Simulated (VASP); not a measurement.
## CaFe2As2: how cutoff and mesh change the moments

How far do the magnetic moments of CaFe2As2 depend on cutoff and mesh? The starting structure is a computed structure from the Materials Project. The reference starts from antiferromagnetic moments, in one pattern that fits into this cell.

Program: VASP 6.6.1. Level of theory: Kohn-Sham DFT with plane waves and PAW; PBEsol. Results are calculated unless marked as measured.

## (1) Set-up

Symmetry: Fmmm, No. 69, orthorhombic system. The conventional cell has a = 5.488 Å, b = 5.495 Å, c = 11.802 Å, α = 90.00°, β = 90.00°, γ = 90.00°. As has 4 Fe at 2.45 Å and 1 As at 2.92 Å and 4 Ca at 3.11 Å nearest. Fe has 4 As at 2.45 Å nearest. Nearest to Ca lie 8 As at 3.11 Å. Farther neighbours are not listed.

## (2) Reference run

The input, INCAR:

```
SYSTEM = CaFe2As2
PREC = Accurate
ENCUT = 400
EDIFF = 1E-07
NELM = 200
ISMEAR = 1
SIGMA = 0.15
LREAL = .FALSE.
ALGO = Normal
GGA = PS
NBANDS = 26
ISPIN = 2
MAGMOM = 0 0 3.6 -3.6 0
LASPH = .TRUE.
LMAXMIX = 4
LORBIT = 11
LWAVE = .FALSE.
LCHARG = .FALSE.
KPAR = 8
```

The input, POSCAR:

```
CaFe2As2
1.0
    2.7440008356      2.7476037344      0.0000000000
   -2.7440008356      2.7476037344      0.0000000000
    2.7440008356      0.0000000000      5.9011939204
As Fe Ca
2 2 1
Direct
    0.8762355000      0.1237645000      0.2475290000
    0.1237645000      0.8762355000      0.7524710000
    0.7500000000      0.7500000000      0.5000000000
    0.2500000000      0.2500000000      0.5000000000
    0.5000000000      0.5000000000      0.0000000000
```

The input, KPOINTS:

```
Automatic mesh
0
Gamma
8 8 8
0 0 0
```

PAW data sets: As, Fe and Ca_sv (PBE family, release 64).

The run is started by

```sh
mpirun -np 8 vasp_std
```

Log:

```text
[banner, memory and clock lines left out]
running    8 mpi-ranks, on    1 nodes
 distrk:  each k-point on    1 cores,    8 groups
 distr:  one band on    1 cores,    1 groups

 POSCAR found type information on POSCAR AsFeCa
 POSCAR found :  3 types and       5 ions
|                                                                             |
|           W    W    AA    RRRRR   N    N  II  N    N   GGGG   !!!           |
|           W    W   A  A   R    R  NN   N  II  NN   N  G    G  !!!           |
|           W    W  A    A  R    R  N N  N  II  N N  N  G       !!!           |
|           W WW W  AAAAAA  RRRRR   N  N N  II  N  N N  G  GGG   !            |
|           WW  WW  A    A  R   R   N   NN  II  N   NN  G    G                |
|           W    W  A    A  R    R  N    N  II  N    N   GGGG   !!!           |
|                                                                             |
|     For optimal performance we recommend to set                             |
|       NCORE = 2 up to number-of-cores-per-socket                            |
|     NCORE specifies how many cores store one orbital (NPAR=cpu/NCORE).      |
|     This setting can greatly improve the performance of VASP for DFT.       |
|     The default, NCORE=1 might be grossly inefficient on modern             |
|     multi-core architectures or massively parallel machines. Do your        |
|     Unfortunately you need to use the default for GW and RPA                |
|     calculations (for HF NCORE is supported but not extensively tested      |
|     yet).                                                                   |
|                                                                             |

|                                                                             |
|               ----> ADVICE to this user running VASP <----                  |
|                                                                             |
|     You enforced a specific xc type in the INCAR file but a different       |
|     [... a line on the potential file left out ...]
|     I HOPE YOU KNOW WHAT YOU ARE DOING!                                     |
|                                                                             |

 LDA part: xc-table for (Slater+PW92), standard interpolation
 POSCAR, INCAR and KPOINTS ok, starting setup
 FFT: planning ... GRIDC
 FFT: planning ... GRID_SOFT
 FFT: planning ... GRID
 WAVECAR not read
 entering main loop
       N       E                     dE             d eps       ncg     rms          rms(c)
DAV:   1     0.247269719511E+03    0.24727E+03   -0.13514E+04  9880   0.115E+03
DAV:   2    -0.163586856172E+02   -0.26363E+03   -0.25472E+03  9886   0.330E+02
DAV:   3    -0.356110561250E+02   -0.19252E+02   -0.18654E+02 16218   0.898E+01
DAV:   4    -0.365171895510E+02   -0.90613E+00   -0.89543E+00 14624   0.177E+01
DAV:   5    -0.365768928111E+02   -0.59703E-01   -0.59624E-01 17264   0.369E+00    0.204E+01
DAV:   6    -0.523275227088E+02   -0.15751E+02   -0.14195E+02 14302   0.136E+02    0.533E+01
DAV:   7    -0.324644287882E+02    0.19863E+02   -0.57276E+01 13418   0.985E+01    0.570E+00
DAV:   8    -0.325229901361E+02   -0.58561E-01   -0.61861E+00 15880   0.154E+01    0.256E+00
DAV:   9    -0.324162802077E+02    0.10671E+00   -0.64385E-01 15832   0.656E+00    0.112E+00
DAV:  10    -0.324205731253E+02   -0.42929E-02   -0.77854E-02 14284   0.174E+00    0.421E-01
DAV:  11    -0.324203688498E+02    0.20428E-03   -0.70004E-03 16074   0.663E-01    0.495E-01
DAV:  12    -0.324194666352E+02    0.90221E-03   -0.31716E-03 15456   0.616E-01    0.103E-01
DAV:  13    -0.324194945930E+02   -0.27958E-04   -0.88759E-04 13726   0.217E-01    0.516E-02
DAV:  14    -0.324194888356E+02    0.57574E-05   -0.70520E-05 14832   0.651E-02    0.252E-02
DAV:  15    -0.324194905840E+02   -0.17484E-05   -0.22809E-05 16606   0.422E-02    0.970E-03
DAV:  16    -0.324194912871E+02   -0.70315E-06   -0.36345E-06 14142   0.175E-02    0.313E-03
DAV:  17    -0.324194912554E+02    0.31667E-07   -0.56310E-07 13196   0.566E-03
   1 F= -.32419491E+02 E0= -.32416390E+02  d E =-.930478E-02  mag=    -0.0000
```

It took 51 s on 8 MPI ranks of Intel Xeon Platinum 8259CL at 2.50GHz (Skylake/Cascade Lake), shared host; peak memory 3.2 GiB; 6.6 min of CPU time.

The logs omit lines about the potential files and the build; timing stands in the text.

Parts of OUTCAR (step 2):

```text
ion  position               nearest neighbor table
   1  0.876  0.124  0.248-   3 2.45   3 2.45   4 2.45   4 2.45
   2  0.124  0.876  0.752-   3 2.45   3 2.45   4 2.45   4 2.45
   3  0.750  0.750  0.500-   1 2.45   2 2.45   1 2.45   2 2.45   4 2.74   4 2.74   4 2.75   4 2.75

  LATTYP: Found a face centered orthorhombic cell.
 ALAT       =     5.4880016712
 B/A-ratio  =     1.0013130094
 C/A-ratio  =     2.1505802199

 Subroutine GETGRP returns: Found  8 space group operations
 (whereof  8 operations were pure point group operations)

The static configuration has the point symmetry D_2h.

 Found     95 irreducible k-points:

   k-points           NKPTS =     95   k-points in BZ     NKDIM =     95   number of bands    NBANDS=     26

   dimension x,y,z NGX =    28 NGY =   28 NGZ =   42
   dimension x,y,z NGXF=    56 NGYF=   56 NGZF=   84

   ENCUT  =  400.0 eV  29.40 Ry    5.42 a.u.   6.33  6.33 10.61*2*pi/ulx,y,z

   NELECT =      36.0000    total number of electrons

 k-points in reciprocal lattice and weights: Automatic mesh
   0.00000000  0.00000000  0.00000000       0.002
   0.12500000  0.00000000  0.00000000       0.016
   0.25000000  0.00000000  0.00000000       0.016
   0.37500000  0.00000000  0.00000000       0.016
   0.50000000  0.00000000  0.00000000       0.008
   0.12500000  0.12500000  0.00000000       0.004
   0.25000000  0.12500000  0.00000000       0.016
   0.37500000  0.12500000  0.00000000       0.016
   0.50000000  0.12500000  0.00000000       0.016
[...]
0.37500000  0.37500000  0.50000000       0.004
   0.50000000  0.50000000  0.50000000       0.002

 average (electrostatic) potential at core
       1 -49.0850       2 -49.0850       3 -43.6874       4 -43.6874       5 -44.5498

 E-fermi :   5.3514

 spin component 1
 k-point     1 :       0.0000    0.0000    0.0000
  band No.  band energies     occupation
    ...
     14       3.3635      1.00000
     15       4.9555      1.00061
     16       5.0322      1.00517
     17       5.0333      1.00530
     18       5.2446      0.96398
     19       5.9491     -0.00000
     20       6.0612     -0.00000
     21       6.9798     -0.00000
     22       6.9801     -0.00000
     23       7.4531     -0.00000
    ...

 k-point     2 :       0.1250    0.0000    0.0000
  band No.  band energies     occupation
    ...
     14       3.4178      1.00000
     15       4.5912      1.00000
     16       4.9502      1.00051
     17       4.9943      1.00194
     18       5.2647      0.91009
     19       5.7915     -0.00013
     20       6.0986     -0.00000
     21       6.7899     -0.00000
     22       6.9955     -0.00000
     23       8.1173     -0.00000
    ...

 k-point     3 :       0.2500    0.0000    0.0000
  band No.  band energies     occupation
    ...
     14       3.4192      1.00000
     15       4.1569      1.00000
     16       4.7243      1.00000
     17       4.8264      1.00000
     18       5.2704      0.89157
     19       5.5759     -0.02781
     20       6.1340     -0.00000
     21       6.6279     -0.00000
     22       7.4403     -0.00000
     23       7.7678     -0.00000
    ...

 k-point     4 :       0.3750    0.0000    0.0000
  band No.  band energies     occupation
    ...
     14       3.5775      1.00000
     15       3.8944      1.00000
     16       4.4255      1.00000
     17       4.5808      1.00000
     18       5.2241      1.00159
     19       5.5915     -0.02306
     20       5.9553     -0.00000
     21       6.8594     -0.00000
     22       6.9842     -0.00000
     23       8.2195     -0.00000
    ...

 k-point     5 :       0.5000    0.0000    0.0000
  band No.  band energies     occupation
    ...
     14       3.6678      1.00000
     15       3.7535      1.00000
     16       4.2238      1.00000
     17       4.4833      1.00000
     18       5.2060      1.02166
     19       5.7434     -0.00069
     20       5.8629     -0.00001
     21       6.3497     -0.00000
     22       7.3308     -0.00000
     23       8.2198     -0.00000
    ...

 k-point     6 :       0.1250    0.1250    0.0000
  band No.  band energies     occupation
    ...
     14       3.4201      1.00000
     15       4.4809      1.00000
     16       4.6643      1.00000
     17       5.0330      1.00527
     18       5.2122      1.01595
     19       5.6794     -0.00418
     20       6.0964     -0.00000
     21       6.2982     -0.00000
     22       7.7757     -0.00000
     23       8.1561     -0.00000
    ...

  Total       -3.2766985     -3.3553472     -5.3219015      0.0000000      0.0000000      0.0000000
  in kB      -58.9982114    -60.4143104    -95.8228749      0.0000000      0.0000000      0.0000000
  external PRESSURE =     -71.7451322 kB  Pullay stress =       0.0000000 kB

  energy-cutoff  :      400.00
  volume of cell :       88.98
      direct lattice vectors                 reciprocal lattice vectors
     2.744000836  2.747603734  0.000000000     0.182215688  0.181976751 -0.084728617
    -2.744000836  2.747603734  0.000000000    -0.182215688  0.181976751  0.084728617
     2.744000836  0.000000000  5.901193920     0.000000000  0.000000000  0.169457234

 POSITION                                       TOTAL-FORCE (eV/Angst)
 -----------------------------------------------------------------------------------
      2.74400      2.74760      1.46072         0.000000      0.000000      1.904085
      0.00000      2.74760      4.44048        -0.000000      0.000000     -1.904085
      1.37200      4.12141      2.95060        -0.000000      0.000000      0.000000
      1.37200      1.37380      2.95060        -0.000000     -0.000000      0.000000
      0.00000      2.74760      0.00000        -0.000000      0.000000      0.000000
 -----------------------------------------------------------------------------------
    total drift:                               -0.000000      0.000000      0.000000

  FREE ENERGIE OF THE ION-ELECTRON SYSTEM (eV)
  ---------------------------------------------------
  free  energy   TOTEN  =       -32.4194912554 eV

  energy  without entropy=      -32.4101864782  energy(sigma->0) =      -32.41638966

 total charge
# of ion       s       p       d       tot
------------------------------------------
    1        1.218   1.549   0.061   2.828
    2        1.218   1.549   0.061   2.828
    3        0.375   0.435   6.312   7.123
    4        0.375   0.435   6.312   7.123
    5        2.030   5.842   0.268   8.140
--------------------------------------------------
tot          5.216   9.811  13.014  28.041

 magnetization (x)
# of ion       s       p       d       tot
------------------------------------------
    1        0.000   0.000   0.000   0.000
    2        0.000   0.000   0.000   0.000
    3        0.026   0.038   1.961   2.026
    4       -0.026  -0.038  -1.961  -2.026
    5        0.000   0.000   0.000   0.000
--------------------------------------------------
tot          0.000   0.000   0.000   0.000

[... 1 further part left out ...]
```

Another run with the same input but another start ends lower by 18 meV an atom, with moments of up to 2.4 μB and 4.9 μB a cell; so the state that PBEsol gives here isn't the lowest.

The PAW data sets were made with PBE, which is usual practice but a small mismatch for other functionals. At this level the cell is under a tension of 7.2 GPa, so at these settings it is away from equilibrium.

Reference: the moments inside the Fe spheres have a mean size of 2.03 μB, and the cell carries 0.00 μB, with no gap.

## (3) Run with a 5×5×5 mesh

Against step 2 the input has a 5×5×5 mesh.

INCAR is that of step 2.

POSCAR is that of step 2.

The input, KPOINTS:

```
Automatic mesh
0
Gamma
5 5 5
0 0 0
```

The run is started by

```sh
mpirun -np 8 vasp_std
```

Log:

```text
[banner, memory and clock lines left out]
running    8 mpi-ranks, on    1 nodes
[...]
[... a notice as in an earlier step ...]

 [... a notice as in an earlier step ...]

 LDA part: xc-table for (Slater+PW92), standard interpolation
 POSCAR, INCAR and KPOINTS ok, starting setup
[...]
entering main loop
       N       E                     dE             d eps       ncg     rms          rms(c)
DAV:   1     0.247377782658E+03    0.24738E+03   -0.13607E+04  2808   0.115E+03
DAV:   2    -0.165023896368E+02   -0.26388E+03   -0.25527E+03  2808   0.329E+02
DAV:   3    -0.356091114519E+02   -0.19107E+02   -0.18502E+02  4610   0.889E+01
DAV:   4    -0.365170976341E+02   -0.90799E+00   -0.89755E+00  4096   0.179E+01
[...]
DAV:  15    -0.324294327037E+02   -0.13966E-05   -0.23219E-05  4712   0.362E-02    0.936E-03
DAV:  16    -0.324294334903E+02   -0.78654E-06   -0.33629E-06  3926   0.163E-02    0.332E-03
DAV:  17    -0.324294334809E+02    0.93387E-08   -0.34477E-07  2976   0.535E-03
   1 F= -.32429433E+02 E0= -.32428022E+02  d E =-.423399E-02  mag=     0.0000
```

The job ended after 23 s (8 MPI ranks; peak memory 2.1 GiB; 2.9 min of CPU time).

From OUTCAR (step 3):

```text
  Total       -3.2923989     -3.3733587     -5.2271191      0.0000000      0.0000000      0.0000000
  in kB      -59.2809040    -60.7386147    -94.1162805      0.0000000      0.0000000      0.0000000
  external PRESSURE =     -71.3785997 kB  Pullay stress =       0.0000000 kB

 POSITION                                       TOTAL-FORCE (eV/Angst)
 -----------------------------------------------------------------------------------
      2.74400      2.74760      1.46072        -0.000000      0.000000      1.878051
      0.00000      2.74760      4.44048        -0.000000      0.000000     -1.878051
      1.37200      4.12141      2.95060         0.000000      0.000000      0.000000
      1.37200      1.37380      2.95060         0.000000     -0.000000     -0.000000
      0.00000      2.74760      0.00000        -0.000000      0.000000      0.000000
 -----------------------------------------------------------------------------------
    total drift:                               -0.000000      0.000000      0.000000

  FREE ENERGIE OF THE ION-ELECTRON SYSTEM (eV)
  ---------------------------------------------------
  free  energy   TOTEN  =       -32.4294334809 eV

  energy  without entropy=      -32.4251994865  energy(sigma->0) =      -32.42802215

 magnetization (x)
# of ion       s       p       d       tot
------------------------------------------
    1        0.000   0.000   0.000   0.000
    2        0.000   0.000   0.000   0.000
    3        0.026   0.039   1.976   2.041
    4       -0.026  -0.039  -1.976  -2.041
    5        0.000   0.000   0.000   0.000
--------------------------------------------------
tot          0.000   0.000  -0.000  -0.000

[... 1 part as in an earlier step ...]

[... 2 further parts left out ...]
[key lines of the parts left out:]
E-fermi :   5.3498
```

A 5×5×5 mesh: the moments inside the Fe spheres have a mean size of 2.04 μB, and the cell carries 0.00 μB, with no gap.

(Part 1 of 2 ends here.)

[Lines on the potential files, build, host, timing and source positions are cut from VASP's logs without a mark.]

[Logs are printed without paths, hosts, clocks, repeated set-up lines and the standing remarks that a program may print on its own settings, such as how far it seeks lower states.]

[Hosts, paths, dates, database ids (printed as entryN), source tags and the programs' standing remarks are cut or masked in the printed files.]
